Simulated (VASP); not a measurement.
# SrMg (Pm-3m) in VASP: notebook

Runs on SrMg. Level: PBEsol. Tasks: single point, relaxation of cell and atoms.

Everything below comes from runs of VASP 6.6.1. Logs are shortened: lines on timing, memory, paths and dates and some standing lists are left out, and cuts for length are marked.

## (1) The cell of the first run

It takes space group Pm-3m (No. 221, cubic). Conventional cell: a = 4.070 Å, b = 4.070 Å, c = 4.070 Å, α = 90.00°, β = 90.00°, γ = 90.00°. Within 4.6 Å of Sr (site symmetry m-3m) lie 8 Mg at 3.53 Å and 6 Sr at 4.07 Å. Mg (site symmetry m-3m) has 8 Sr at 3.53 Å and 6 Mg at 4.07 Å within 4.6 Å.

## (2) Single point, PBEsol

INCAR

```
PREC = Accurate
ENCUT = 520
EDIFF = 1E-6
ISMEAR = -1
SIGMA = 0.1
LREAL = False
LASPH = True
NELM = 100
ALGO = Normal
ISIF = 2
LWAVE = False
LCHARG = False
GGA = PS
NBANDS = 13
```

KPOINTS

```
Automatic mesh
0
Gamma
  12 12 12
```

POSCAR

```
SrMg
1.0
    4.0703511180      0.0000000000      0.0000000000
    0.0000000000      4.0703511180      0.0000000000
    0.0000000000      0.0000000000      4.0703511180
Sr Mg
1 1
Direct
    0.5000000000      0.5000000000      0.5000000000
    0.0000000000      0.0000000000      0.0000000000
```

Potentials or basis: VASP PAW PBE potentials, release 64 (Sr_sv, Mg).

Launch:

```bash
$ cat potpaw_PBE.64/Sr_sv/POTCAR potpaw_PBE.64/Mg/POTCAR > POTCAR
$ mpirun -np 1 vasp_std > vasp.out
```

OUTCAR:

```text
PREC = Accurate
   ENCUT = 520
   EDIFF = 1E-6
   ISMEAR = -1
   LREAL = False
   LASPH = True
   NELM = 100
   ISIF = 2
   GGA = PS

 ion  position               nearest neighbor table
   1  0.500  0.500  0.500-   2 3.53   2 3.53   2 3.53   2 3.53   2 3.53   2 3.53   2 3.53   2 3.53

   2  0.000  0.000  0.000-   1 3.53   1 3.53   1 3.53   1 3.53   1 3.53   1 3.53   1 3.53   1 3.53

  LATTYP: Found a simple cubic cell.
 ALAT       =     4.0703511180

  Lattice vectors:

 A1 = (   4.0703511180,   0.0000000000,   0.0000000000)
 A2 = (   0.0000000000,   4.0703511180,   0.0000000000)
 A3 = (   0.0000000000,   0.0000000000,   4.0703511180)

Analysis of symmetry for initial positions (statically):
=====================================================================
 Subroutine PRICEL returns:
 Original cell was already a primitive cell.

 Routine SETGRP: Setting up the symmetry group for a
 simple cubic supercell.

 Subroutine GETGRP returns: Found 48 space group operations
 (whereof 48 operations were pure point group operations)
 out of a pool of 48 trial point group operations.

The static configuration has the point symmetry O_h .

Analysis of symmetry for dynamics (positions and initial velocities):
=====================================================================
 Subroutine PRICEL returns:
 Original cell was already a primitive cell.

 Routine SETGRP: Setting up the symmetry group for a
 simple cubic supercell.

 Subroutine GETGRP returns: Found 48 space group operations
 (whereof 48 operations were pure point group operations)
 out of a pool of 48 trial point group operations.

The dynamic configuration has the point symmetry O_h .

 Subroutine INISYM returns: Found 48 space group operations
 (whereof 48 operations are pure point group operations),
 and found     1 'primitive' translations

----------------------------------------------------------------------------------------

                                     Primitive cell

  volume of cell :      67.4366

  direct lattice vectors                    reciprocal lattice vectors
     4.070351118  0.000000000  0.000000000     0.245679051  0.000000000  0.000000000
     0.000000000  4.070351118  0.000000000     0.000000000  0.245679051  0.000000000
     0.000000000  0.000000000  4.070351118     0.000000000  0.000000000  0.245679051

  length of vectors
     4.070351118  4.070351118  4.070351118     0.245679051  0.245679051  0.245679051

  position of ions in fractional coordinates (direct lattice)
     0.500000000  0.500000000  0.500000000
     0.000000000  0.000000000  0.000000000

  ion indices of the primitive-cell ions
   primitive index   ion index
                 1           1
                 2           2

----------------------------------------------------------------------------------------

 KPOINTS: Automatic mesh

Automatic generation of k-mesh.
 Grid dimensions read from file:
 generate k-points for:   12   12   12

 Generating k-lattice:

  Cartesian coordinates                     Fractional coordinates (reciprocal lattice)
     0.020473254  0.000000000  0.000000000     0.083333333  0.000000000  0.000000000
     0.000000000  0.020473254  0.000000000     0.000000000  0.083333333  0.000000000
     0.000000000  0.000000000  0.020473254     0.000000000  0.000000000  0.083333333

  Length of vectors
     0.020473254  0.020473254  0.020473254

  Shift w.r.t. Gamma in fractional coordinates (k-lattice)
     0.000000000  0.000000000  0.000000000

 Subroutine IBZKPT returns following result:
 ===========================================

 Found     84 irreducible k-points:

 Following reciprocal coordinates:
            Coordinates               Weight
  0.000000  0.000000  0.000000      1.000000
  0.083333  0.000000  0.000000      6.000000
  0.166667  0.000000  0.000000      6.000000
  0.250000  0.000000  0.000000      6.000000
  0.333333  0.000000  0.000000      6.000000
  0.416667  0.000000  0.000000      6.000000
[... 16 lines left out ...]
  0.333333  0.333333  0.000000     12.000000
  0.416667  0.333333  0.000000     24.000000
 [... further k-points ...]
   k-points           NKPTS =     84   k-points in BZ     NKDIM =     84   number of bands    NBANDS=     13
   number of dos      NEDOS =    301   number of ions     NIONS =      2
   total plane-waves  NPLWV =  27000
   dimension x,y,z NGX =    30 NGY =   30 NGZ =   30
   dimension x,y,z NGXF=    60 NGYF=   60 NGZF=   60
   ions per type =               1   1
   NGX,Y,Z   is equivalent  to a cutoff of  12.25, 12.25, 12.25 a.u.
   NGXF,Y,Z  is equivalent  to a cutoff of  24.51, 24.51, 24.51 a.u.
 SYSTEM =  unknown system
   PREC   = accura    normal or accurate (medium, high low for compatibility)
   ISTART =      0    job   : 0-new  1-cont  2-samecut
   ICHARG =      2    charge: 1-file 2-atom 10-const
   ISPIN  =      1    spin polarized calculation?
   LNONCOLLINEAR =      F non collinear calculations
   LSORBIT =      F    spin-orbit coupling
   LASPH  =      T    aspherical Exc in radial PAW
   ENCUT  =  520.0 eV  38.22 Ry    6.18 a.u.   7.57  7.57  7.57*2*pi/ulx,y,z
   NELM   =    100;   NELMIN=  2; NELMDL= -5     # of ELM steps
   EDIFF  = 0.1E-05   stopping-criterion for ELM
   LREAL  =      F    real-space projection
   EDIFFG = 0.1E-04   stopping-criterion for IOM
   NSW    =      0    number of steps for IOM
   IBRION =     -1    ionic relax: 0-MD 1-quasi-New 2-CG
   NFREE  =      0    steps in history (QN), initial steepest desc. (CG)
   ISIF   =      2    stress and relaxation
   ISYM   =      2    0-nonsym 1-usesym 2-fastsym
   POTIM  = 0.5000    time-step for ionic-motion
   TEBEG  =    0.0;   TEEND  =   0.0 temperature during run
   PSTRESS=    0.0 pullay stress
   NELECT =      12.0000    total number of electrons
   NUPDOWN=      -1.0000    fix difference up-down
   EMIN   =  10.00;   EMAX   =-10.00  energy-range for DOS
   EFERMI =   0.00;   METHOD = LEGACY
   ISMEAR =    -1;   SIGMA  =   0.10  broadening in eV -4-tet -1-fermi 0-gaus
   EFERMI_NEDOS =   21; number of points for ismear=-14 and -15
   IALGO  =     38    algorithm
   IMIX   =      4    mixing-type and parameters
     AMIX     =   0.40;   BMIX     =  1.00
     AMIX_MAG =   1.60;   BMIX_MAG =  1.00
  volume/ion in A,a.u.               =      33.72       227.54
  Fermi-wavevector in a.u.,A,eV,Ry     =   0.920810  1.740079 11.536259  0.847891
  Thomas-Fermi vector in A             =   2.046157
   LORBIT       =      0    0 simple, 1 ext, 2 COOP (PROOUT), +10 PAW based schemes
   GGA     = PS    functional components
   LHFCALC =     F    Hartree Fock is set to
   AEXX    =    0.0000 exact exchange contribution
   IVDW    =     0    specifies the selected vdW correction
   LEPSILON=     F    determine dielectric tensor
   LRPA    =     F    only Hartree local field effects (RPA)
 non-spin polarized calculation
  energy-cutoff  :      520.00
  volume of cell :       67.44
 maximum number of plane-waves:      1856
   NGX = 15   NGY = 15   NGZ = 15

 number of electron      12.0000000 magnetization

 Free energy of the ion-electron system (eV)
  ---------------------------------------------------
  ext. energy  EPLUGINS =         0.00000000
  ---------------------------------------------------
  free energy    TOTEN  =        -3.70280199 eV

  energy without entropy =       -3.64567097  energy(sigma->0) =       -3.67423648

 E-fermi :   2.1128     XC(G=0):  -8.2812

 val. band max:        2.1096300670   @ k =   0.5000   0.5000   0.0833
 cond. band min:       2.1139066096   @ k =   0.2500   0.1667   0.0000
 fundamental gap:      0.0042765426
 Fermi energy:         2.1127624271

 k-point     1 :       0.0000    0.0000    0.0000
  band No.  band energies     occupation
      1     -33.5847      2.00000
      2     -15.5601      2.00000
      3     -15.5601      2.00000
      4     -15.5601      2.00000
      5      -2.8426      2.00000
      6       2.9029      0.00074
      7       2.9029      0.00074
      8       6.0907      0.00000
      9       6.0907      0.00000
     10       6.0907      0.00000
     11       6.8884      0.00000
     12       6.8884      0.00000
     13       6.8884      0.00000

 k-point     2 :       0.0833    0.0000    0.0000
  band No.  band energies     occupation
      1     -33.5841      2.00000
      2     -15.5736      2.00000
      3     -15.5590      2.00000
      4     -15.5590      2.00000
      5      -2.7650      2.00000
      6       2.8242      0.00163
      7       2.9477      0.00047
      8       5.8167      0.00000
      9       5.8167      0.00000
     10       5.9481      0.00000
     11       6.9106      0.00000
     12       7.1797      0.00000
     13       7.1797      0.00000

 k-point     3 :       0.1667    0.0000    0.0000
  band No.  band energies     occupation
      1     -33.5823      2.00000
      2     -15.6101      2.00000
      3     -15.5557      2.00000
      4     -15.5557      2.00000
      5      -2.5366      2.00000
      6       2.5178      0.03424
      7       3.0777      0.00013
      8       5.3765      0.00000
      9       5.3765      0.00000
     10       5.8325      0.00000
     11       6.9729      0.00000
     12       7.6805      0.00000
     13       7.6805      0.00000

 k-point     4 :       0.2500    0.0000    0.0000
  band No.  band energies     occupation
      1     -33.5798      2.00000
      2     -15.6593      2.00000
      3     -15.5513      2.00000
      4     -15.5513      2.00000
      5      -2.1685      2.00000
      6       1.9353      1.70995
      7       3.2786      0.00002
      8       4.9762      0.00000
      9       4.9762      0.00000
     10       6.0822      0.00000
     11       7.0621      0.00000
     12       8.2067      0.00000
     13       8.2067      0.00000

 k-point     5 :       0.3333    0.0000    0.0000
  band No.  band energies     occupation
      1     -33.5774      2.00000
      2     -15.7077      2.00000
      3     -15.5469      2.00000
      4     -15.5469      2.00000
      5      -1.6767      2.00000
      6       1.1882      1.99981
      7       3.5177      0.00000
      8       4.6667      0.00000
      9       4.6667      0.00000
     10       6.6936      0.00000
     11       7.1568      0.00000
     12       7.9880      0.00000
     13       8.7242      0.00000
[... 257 lines left out ...]
 k-point    22 :       0.5000    0.2500    0.0000
  band No.  band energies     occupation
      1     -33.5701      2.00000
      2     -15.7408      2.00000
      3     -15.6354      2.00000
      4     -15.5339      2.00000
      5      -0.3411      2.00000
      6       0.5247      2.00000
      7       3.0515      0.00017
      8       3.8282      0.00000
      9       4.7610      0.00000
     10       5.9680      0.00000
     11       7.6932      0.00000
     12       8.2468      0.00000
     13       8.9276      0.00000

 k-point    23 :       0.3333    0.3333    0.0000
  band No.  band energies     occupation
      1     -33.5702      2.00000
      2     -15.6903      2.00000
      3     -15.6851      2.00000
      4     -15.5339      2.00000
      5      -0.7818      2.00000
      6       1.5961      1.98866
      7       2.2962      0.27543
      8       4.0209      0.00000
      9       5.0476      0.00000
     10       5.6011      0.00000
     11       7.2392      0.00000
     12       7.5589      0.00000
     13       9.4641      0.00000

 k-point    24 :       0.4167    0.3333    0.0000
  band No.  band energies     occupation
      1     -33.5684      2.00000
      2     -15.7213      2.00000
      3     -15.6828      2.00000
      4     -15.5308      2.00000
      5      -0.4175      2.00000
      6       1.2573      1.99961
      7       2.4346      0.07694
      8       3.7050      0.00000
      9       5.0252      0.00000
     10       5.5632      0.00000
     11       7.5613      0.00000
     12       7.8897      0.00000
     13       9.0902      0.00000

 [... further k-points ...]
[... 5 lines left out ...]
  --------------------------------------------------------------------------------------
  -------------------------------------------------------------------------------------
  Total        0.4420891      0.4420891      0.4420891     -0.0000000      0.0000000      0.0000000
  in kB       10.5032760     10.5032760     10.5032760     -0.0000000      0.0000000      0.0000000
  external PRESSURE =      10.5032760 kB  Pullay stress =       0.0000000 kB

 VOLUME and BASIS-vectors are now :
 -----------------------------------------------------------------------------
  energy-cutoff  :      520.00
  volume of cell :       67.44
      direct lattice vectors                 reciprocal lattice vectors
     4.070351118  0.000000000  0.000000000     0.245679051  0.000000000  0.000000000
     0.000000000  4.070351118  0.000000000     0.000000000  0.245679051  0.000000000
     0.000000000  0.000000000  4.070351118     0.000000000  0.000000000  0.245679051

 POSITION                                       TOTAL-FORCE (eV/Angst)
 -----------------------------------------------------------------------------------
      2.03518      2.03518      2.03518         0.000000      0.000000      0.000000
      0.00000      0.00000      0.00000         0.000000      0.000000      0.000000
 -----------------------------------------------------------------------------------
    total drift:                                0.000000      0.000000      0.000000

  FREE ENERGIE OF THE ION-ELECTRON SYSTEM (eV)
  ---------------------------------------------------
  free  energy   TOTEN  =        -3.7028019909 eV

  energy  without entropy=       -3.6456709652  energy(sigma->0) =       -3.67423648
```

It took 37 s on 1 thread of AMD EPYC 9R45 (Zen 5), shared host; peak memory 0.19 GiB.

Results:

- Free energy: -3.7028 eV
- Pressure: 1.1 GPa
- Band gap on the k mesh: zero (bands 6 and 7 overlap by 1.41 eV)

Levels at points of the mesh, in eV from the Fermi level:
```
           k point  band 3  band 4  band 5  band 6  band 7  band 8  band 9  band 10
(0.00, 0.00, 0.00)  -17.67  -17.67   -4.96    0.79    0.79    3.98    3.98     3.98
(0.50, 0.00, 0.00)  -17.66  -17.66   -2.64   -2.33    1.71    2.29    2.29     5.15
(0.50, 0.50, 0.00)  -17.84  -17.64   -2.20    0.05    0.05    0.35    3.17     3.17
(0.50, 0.50, 0.50)  -17.81  -17.81   -0.62   -0.62   -0.62    0.84    3.36     3.36
```

Caveat: the PAW data sets were made with another functional, which shifts forces and pressure a little.

[end of part 1 of 2]

The gap in the log of VASP goes by the Fermi energy; the results here count the filled bands.